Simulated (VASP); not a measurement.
# NiS2 (Vaesite): what each functional gives for the gap, part 3 of 3

How does the band gap of NiS2 (Vaesite) depend on the functional? The starting structure is a measured crystal structure from the Crystallography Open Database. The atoms were first relaxed with LDA+U (Ni d 6.2 eV) in that cell, in a run that isn't shown, and the relaxed structure is the one below. Meshes and data sets differ where the inputs say so.

VASP 6.6.1.

Results so far: LDA no gap; PBE no gap; r2SCAN no gap; TB-mBJ 1.076 eV.

### Step 6. Bands with LDA+U (Ni d 6.2 eV)

Level of this step: LDA, DFT+U (Ni d 6.2 eV), spin-polarised from an antiferromagnetic start; plane waves and PAW (Ni, S) (VASP).

The U is chosen by hand, not computed for this crystal, and pushes the named shell towards whole occupations.

INCAR reads:

```
SYSTEM = NiS2
PREC = Accurate
ENCUT = 350
EDIFF = 1E-06
NELM = 100
ISMEAR = 0
SIGMA = 0.03
LREAL = .FALSE.
ALGO = Normal
GGA = CA
NBANDS = 78
ISPIN = 2
MAGMOM = 1 -1 1 -1 0 0 0 0 0 0 0 0
LDAU = .TRUE.
LDAUTYPE = 2
LDAUL = 2 -1
LDAUU = 6.2 0
LDAUJ = 0 0
LDAUPRINT = 1
LASPH = .TRUE.
LMAXMIX = 4
LORBIT = 11
LWAVE = .FALSE.
LCHARG = .FALSE.
KPAR = 8
NCORE = 2
```

POSCAR reads:

```
NiS2
1.0
    5.6873000000      0.0000000000      0.0000000000
    0.0000000000      5.6873000000      0.0000000000
    0.0000000000      0.0000000000      5.6873000000
Ni S
4 8
Direct
    0.0000000000      0.5000000000      0.5000000000
    0.5000000000      0.5000000000      0.0000000000
    0.5000000000      0.0000000000      0.5000000000
    0.0000000000      0.0000000000      0.0000000000
    0.3955277579      0.1053051129      0.8933268784
    0.1044722421      0.8946948871      0.3933268784
    0.8955277579      0.3946948871      0.1066731216
    0.6044722421      0.6053051129      0.6066731216
    0.6044722421      0.8946948871      0.1066731216
    0.8955277579      0.1053051129      0.6066731216
    0.1044722421      0.6053051129      0.8933268784
    0.3955277579      0.3946948871      0.3933268784
```

KPOINTS reads:

```
Automatic mesh
0
Gamma
4 4 4
0 0 0
```

KPOINTS_OPT reads:

```
Line mode
8
Line-mode
Reciprocal
  0.00000000   0.00000000   0.00000000 GAMMA
  0.00000000   0.50000000   0.00000000 X

  0.00000000   0.50000000   0.00000000 X
  0.50000000   0.50000000   0.00000000 M

  0.50000000   0.50000000   0.00000000 M
  0.00000000   0.00000000   0.00000000 GAMMA

  0.00000000   0.00000000   0.00000000 GAMMA
  0.50000000   0.50000000   0.50000000 R

  0.50000000   0.50000000   0.50000000 R
  0.00000000   0.50000000   0.00000000 X

  0.50000000   0.50000000   0.00000000 M
  0.50000000   0.50000000   0.50000000 R
```

The projector-augmented-wave data sets are Ni and S (LDA family, release 64).

Started as:

```sh
$ mpirun -np 16 vasp_std
```

Output:

```text
[... set-up lines as in an earlier step ...]
 entering main loop
       N       E                     dE             d eps       ncg     rms          rms(c)
DAV:   1     0.632395296299E+03    0.63240E+03   -0.27240E+04  8424   0.890E+02
DAV:   2     0.365911266967E+02   -0.59580E+03   -0.54766E+03  8560   0.254E+02
DAV:   3    -0.499326171681E+02   -0.86524E+02   -0.82101E+02  9514   0.105E+02
DAV:   4    -0.537753734267E+02   -0.38428E+01   -0.38056E+01 10032   0.234E+01
[...]
DAV:  19    -0.558751161042E+02   -0.37808E-05   -0.55575E-06 10984   0.322E-02    0.669E-03
DAV:  20    -0.558751173119E+02   -0.12077E-05   -0.60461E-06  8138   0.125E-02    0.656E-03
DAV:  21    -0.558751176407E+02   -0.32885E-06   -0.32240E-07  4968   0.510E-03
   1 F= -.55875118E+02 E0= -.55875118E+02  d E =-.402595E-15  mag=     0.0000
 Start KPOINTS_OPT (optional k-point list driver)
k-point batch [1-27\48]
       N       E                     dE             ncg
DAV:   1     0.209566788988E+05   -0.41026E+04     8424
DAV:   2     0.513700208610E+04   -0.15820E+05     8496
DAV:   3     0.271957896086E+04   -0.24174E+04     9792
DAV:   4     0.261853876270E+04   -0.10104E+03     9992
[...]
DAV:   8     0.261646688456E+04   -0.25109E-04     9088
DAV:   9     0.261646688322E+04   -0.13389E-05     7312
DAV:  10     0.261646688314E+04   -0.87517E-07     6246
k-point batch [28-48\48]
       N       E                     dE             ncg
DAV:   1     0.184508765798E+05   -0.19324E+05     6552
DAV:   2     0.612574946100E+04   -0.12325E+05     6640
DAV:   3     0.420803331141E+04   -0.19177E+04     7356
DAV:   4     0.412576142236E+04   -0.82272E+02     7802
DAV:   5     0.412412195642E+04   -0.16395E+01     8744
DAV:   6     0.412408281201E+04   -0.39144E-01     8030
DAV:   7     0.412408014552E+04   -0.26665E-02     9768
DAV:   8     0.412408013654E+04   -0.89787E-05     7054
DAV:   9     0.412408013624E+04   -0.29891E-06     5272
```

Elapsed: 94 s, on 16 MPI ranks of AMD EPYC 7R43, shared host; peak memory 6.4 GiB; 24 min of CPU time.

OUTCAR, selected parts (step 6):

```text
  Total       -7.8060638     -7.5754630     -7.6201393     -0.0000000      0.0000000      0.0000000
  in kB      -67.9867474    -65.9783349    -66.3674426     -0.0000000      0.0000000      0.0000000
  external PRESSURE =     -66.7775083 kB  Pullay stress =       0.0000000 kB

 POSITION                                       TOTAL-FORCE (eV/Angst)
 -----------------------------------------------------------------------------------
      0.00000      2.84365      2.84365         0.000000      0.000000      0.000000
      2.84365      2.84365      0.00000         0.000000      0.000000      0.000000
      2.84365      0.00000      2.84365         0.000000      0.000000      0.000000
      0.00000      0.00000      0.00000         0.000000      0.000000      0.000000
      2.24949      0.59890      5.08062         0.001692      0.000107      0.000975
      0.59416      5.08840      2.23697        -0.001692     -0.000107      0.000975
      5.09314      2.24475      0.60668         0.001692     -0.000107     -0.000975
      3.43781      3.44255      3.45033        -0.001692      0.000107     -0.000975
      3.43781      5.08840      0.60668        -0.001692     -0.000107     -0.000975
      5.09314      0.59890      3.45033         0.001692      0.000107     -0.000975
      0.59416      3.44255      5.08062        -0.001692      0.000107      0.000975
      2.24949      2.24475      2.23697         0.001692     -0.000107      0.000975
 -----------------------------------------------------------------------------------
    total drift:                                0.000000      0.000000      0.000000

  FREE ENERGIE OF THE ION-ELECTRON SYSTEM (eV)
  ---------------------------------------------------
  free  energy   TOTEN  =       -55.8751176407 eV

  energy  without entropy=      -55.8751176407  energy(sigma->0) =      -55.87511764

 magnetization (x)
# of ion       s       p       d       tot
------------------------------------------
    1        0.006   0.003   1.397   1.405
    2       -0.006  -0.003  -1.397  -1.405
    3        0.006   0.003   1.397   1.405
    4       -0.006  -0.003  -1.397  -1.405
    5       -0.005  -0.045   0.000  -0.050
    6        0.005   0.045   0.000   0.050
    7       -0.005  -0.045   0.000  -0.050
    8        0.005   0.045   0.000   0.050
    9       -0.005  -0.045   0.000  -0.050
   10        0.005   0.045   0.000   0.050
   11       -0.005  -0.045   0.000  -0.050
   12        0.005   0.045   0.000   0.050
--------------------------------------------------
tot          0.000   0.000   0.000   0.000

[... 2 parts as in an earlier step ...]

[... 1 further part left out ...]
[key lines of the parts left out:]
E-fermi :   7.6943
```

LDA+U (Ni d 6.2 eV) gives a least gap of 0.450 eV, and a least direct gap of 0.515 eV.

### Step 7. Bands with r2SCAN+U (Ni d 3.1 eV)

INCAR, as its differences from that of step 6:

```diff
@@ -9,3 +9,4 @@
 ALGO = Normal
-GGA = CA
+METAGGA = R2SCAN
+LASPH = .TRUE.
 NBANDS = 78
@@ -16,6 +17,5 @@
 LDAUL = 2 -1
-LDAUU = 6.2 0
+LDAUU = 3.1 0
 LDAUJ = 0 0
 LDAUPRINT = 1
-LASPH = .TRUE.
 LMAXMIX = 4
```

POSCAR is that of step 6.

KPOINTS is that of step 6.

KPOINTS_OPT is that of step 6.

Potentials, in the order of the species: Ni and S (PBE family, release 64).

Started as:

```sh
$ mpirun -np 16 vasp_std
```

Output:

```text
[... set-up lines as in an earlier step ...]
 entering main loop
       N       E                     dE             d eps       ncg     rms          rms(c)
DAV:   1     0.579654393441E+03    0.57965E+03   -0.27725E+04  8424   0.905E+02
DAV:   2    -0.371476125199E+02   -0.61680E+03   -0.56547E+03  8654   0.260E+02
DAV:   3    -0.122902188971E+03   -0.85755E+02   -0.80995E+02  9432   0.104E+02
DAV:   4    -0.126665400863E+03   -0.37632E+01   -0.37202E+01 10192   0.231E+01
[...]
DAV:  20    -0.112092318979E+03   -0.25475E-05   -0.77711E-06  9004   0.162E-02    0.686E-03
DAV:  21    -0.112092320239E+03   -0.12600E-05   -0.52519E-07  5166   0.582E-03    0.440E-03
DAV:  22    -0.112092320793E+03   -0.55368E-06   -0.12716E-06  5040   0.210E-02
   1 F= -.11209232E+03 E0= -.11209232E+03  d E =-.110816E-19  mag=    -0.0000
 Start KPOINTS_OPT (optional k-point list driver)
k-point batch [1-27\48]
       N       E                     dE             ncg
DAV:   1     0.218775454132E+05   -0.31817E+04     8424
DAV:   2     0.532634908821E+04   -0.16551E+05     8616
DAV:   3     0.292283338008E+04   -0.24035E+04     9692
DAV:   4     0.282669441199E+04   -0.96139E+02    10112
DAV:   5     0.282461285285E+04   -0.20816E+01    11968
DAV:   6     0.282457296327E+04   -0.39890E-01    10880
DAV:   7     0.282457021472E+04   -0.27485E-02    12728
DAV:   8     0.282457019170E+04   -0.23021E-04     9514
DAV:   9     0.282457019107E+04   -0.63071E-06     7096
k-point batch [28-48\48]
       N       E                     dE             ncg
DAV:   1     0.191626937839E+05   -0.18613E+05     6552
DAV:   2     0.625734966323E+04   -0.12905E+05     6720
DAV:   3     0.435352507495E+04   -0.19038E+04     7282
DAV:   4     0.427544445680E+04   -0.78081E+02     7856
DAV:   5     0.427376447273E+04   -0.16800E+01     9224
DAV:   6     0.427373645628E+04   -0.28016E-01     8592
DAV:   7     0.427373487563E+04   -0.15806E-02     9680
DAV:   8     0.427373486723E+04   -0.84024E-05     7400
DAV:   9     0.427373486695E+04   -0.27496E-06     5264
```

Elapsed: 4.9 min, on 16 MPI ranks; peak memory 7.1 GiB; 78 min of CPU time.

Parts of OUTCAR (step 7):

```text
  Total        2.8001560      2.9527946      3.1392087      0.0000000      0.0000000      0.0000000
  in kB       24.3878991     25.7173018     27.3408716      0.0000000      0.0000000      0.0000000
  external PRESSURE =      25.8153575 kB  Pullay stress =       0.0000000 kB

 POSITION                                       TOTAL-FORCE (eV/Angst)
 -----------------------------------------------------------------------------------
      0.00000      2.84365      2.84365        -0.000000      0.000000     -0.000000
      2.84365      2.84365      0.00000        -0.000000      0.000000     -0.000000
      2.84365      0.00000      2.84365        -0.000000      0.000000     -0.000000
      0.00000      0.00000      0.00000        -0.000000      0.000000     -0.000000
      2.24949      0.59890      5.08062         0.142255     -0.161426      0.187704
      0.59416      5.08840      2.23697        -0.142255      0.161426      0.187704
      5.09314      2.24475      0.60668         0.142255      0.161426     -0.187704
      3.43781      3.44255      3.45033        -0.142255     -0.161426     -0.187704
      3.43781      5.08840      0.60668        -0.142255      0.161426     -0.187704
      5.09314      0.59890      3.45033         0.142255     -0.161426     -0.187704
      0.59416      3.44255      5.08062        -0.142255     -0.161426      0.187704
      2.24949      2.24475      2.23697         0.142255      0.161426      0.187704
 -----------------------------------------------------------------------------------
    total drift:                                0.000000      0.000000      0.000000

  FREE ENERGIE OF THE ION-ELECTRON SYSTEM (eV)
  ---------------------------------------------------
  free  energy   TOTEN  =      -112.0923207925 eV

  energy  without entropy=     -112.0923207925  energy(sigma->0) =     -112.09232079

 magnetization (x)
# of ion       s       p       d       tot
------------------------------------------
    1        0.006  -0.001   1.492   1.498
    2       -0.006   0.001  -1.492  -1.498
    3        0.006  -0.001   1.492   1.498
    4       -0.006   0.001  -1.492  -1.498
    5       -0.007  -0.044   0.000  -0.051
    6        0.007   0.044   0.000   0.051
    7       -0.007  -0.044   0.000  -0.051
    8        0.007   0.044   0.000   0.051
    9       -0.007  -0.044   0.000  -0.051
   10        0.007   0.044   0.000   0.051
   11       -0.007  -0.044   0.000  -0.051
   12        0.007   0.044   0.000   0.051
--------------------------------------------------
tot          0.000   0.000   0.000   0.000

[... 2 parts as in an earlier step ...]

[... 1 further part left out ...]
[key lines of the parts left out:]
E-fermi :   7.8165
```

r2SCAN+U (Ni d 3.1 eV) gives a direct gap of 1.081 eV.

### Step 8. Comparison

| level | gap (eV) | least direct gap (eV) | mesh | core minutes |
| --- | --- | --- | --- | --- |
| LDA | none | - | 4×4×4 | 29.1 |
| PBE | none | - | 4×4×4 | 26.4 |
| r2SCAN | none | - | 4×4×4 | 72.0 |
| TB-mBJ | 1.076 | 1.135 | 4×4×4 | 49.3 |
| LDA+U (Ni d 6.2 eV) | 0.45 | 0.515 | 4×4×4 | 25.1 |
| r2SCAN+U (Ni d 3.1 eV) | 1.081 | 1.081 | 4×4×4 | 78.7 |

Core minutes are wall time times ranks of the run shown, on a shared host.

### Step 9. What came out

| Item | Value |
| --- | --- |
| gap, LDA | no gap |
| gap, PBE | no gap |
| gap, r2SCAN | no gap |
| gap, TB-mBJ | 1.076 eV |
| gap, LDA+U (Ni d 6.2 eV) | 0.450 eV |
| gap, r2SCAN+U (Ni d 3.1 eV) | 1.081 eV |

What this shows: Without spin-orbit coupling the gap of NiS2 (Vaesite) runs from 0.450 eV (LDA+U (Ni d 6.2 eV)) to 1.081 eV (r2SCAN+U (Ni d 3.1 eV)), while LDA, PBE and r2SCAN give none. The largest site moment differs between the levels, from 0.15 to 1.50 μB, so they may describe different magnetic states, and the gaps differ for that reason too. The levels disagree on whether the gap is direct; it is with r2SCAN+U (Ni d 3.1 eV). The magnetic order was set by hand, and the gap can differ in another. Direct gaps are counted within one spin. These are gaps between Kohn-Sham or generalised Kohn-Sham levels of a static lattice, without excitons or temperature. Further runs on this material are not shown.

[Lines on the potential files, build, host, timing and source positions are cut from VASP's logs without a mark.]

[Logs are printed without paths, hosts, clocks, repeated set-up lines and the standing remarks that a program may print on its own settings, such as how far it seeks lower states.]

[Hosts, paths, dates, database ids (printed as entryN), source tags and the programs' standing remarks are cut or masked in the printed files.]
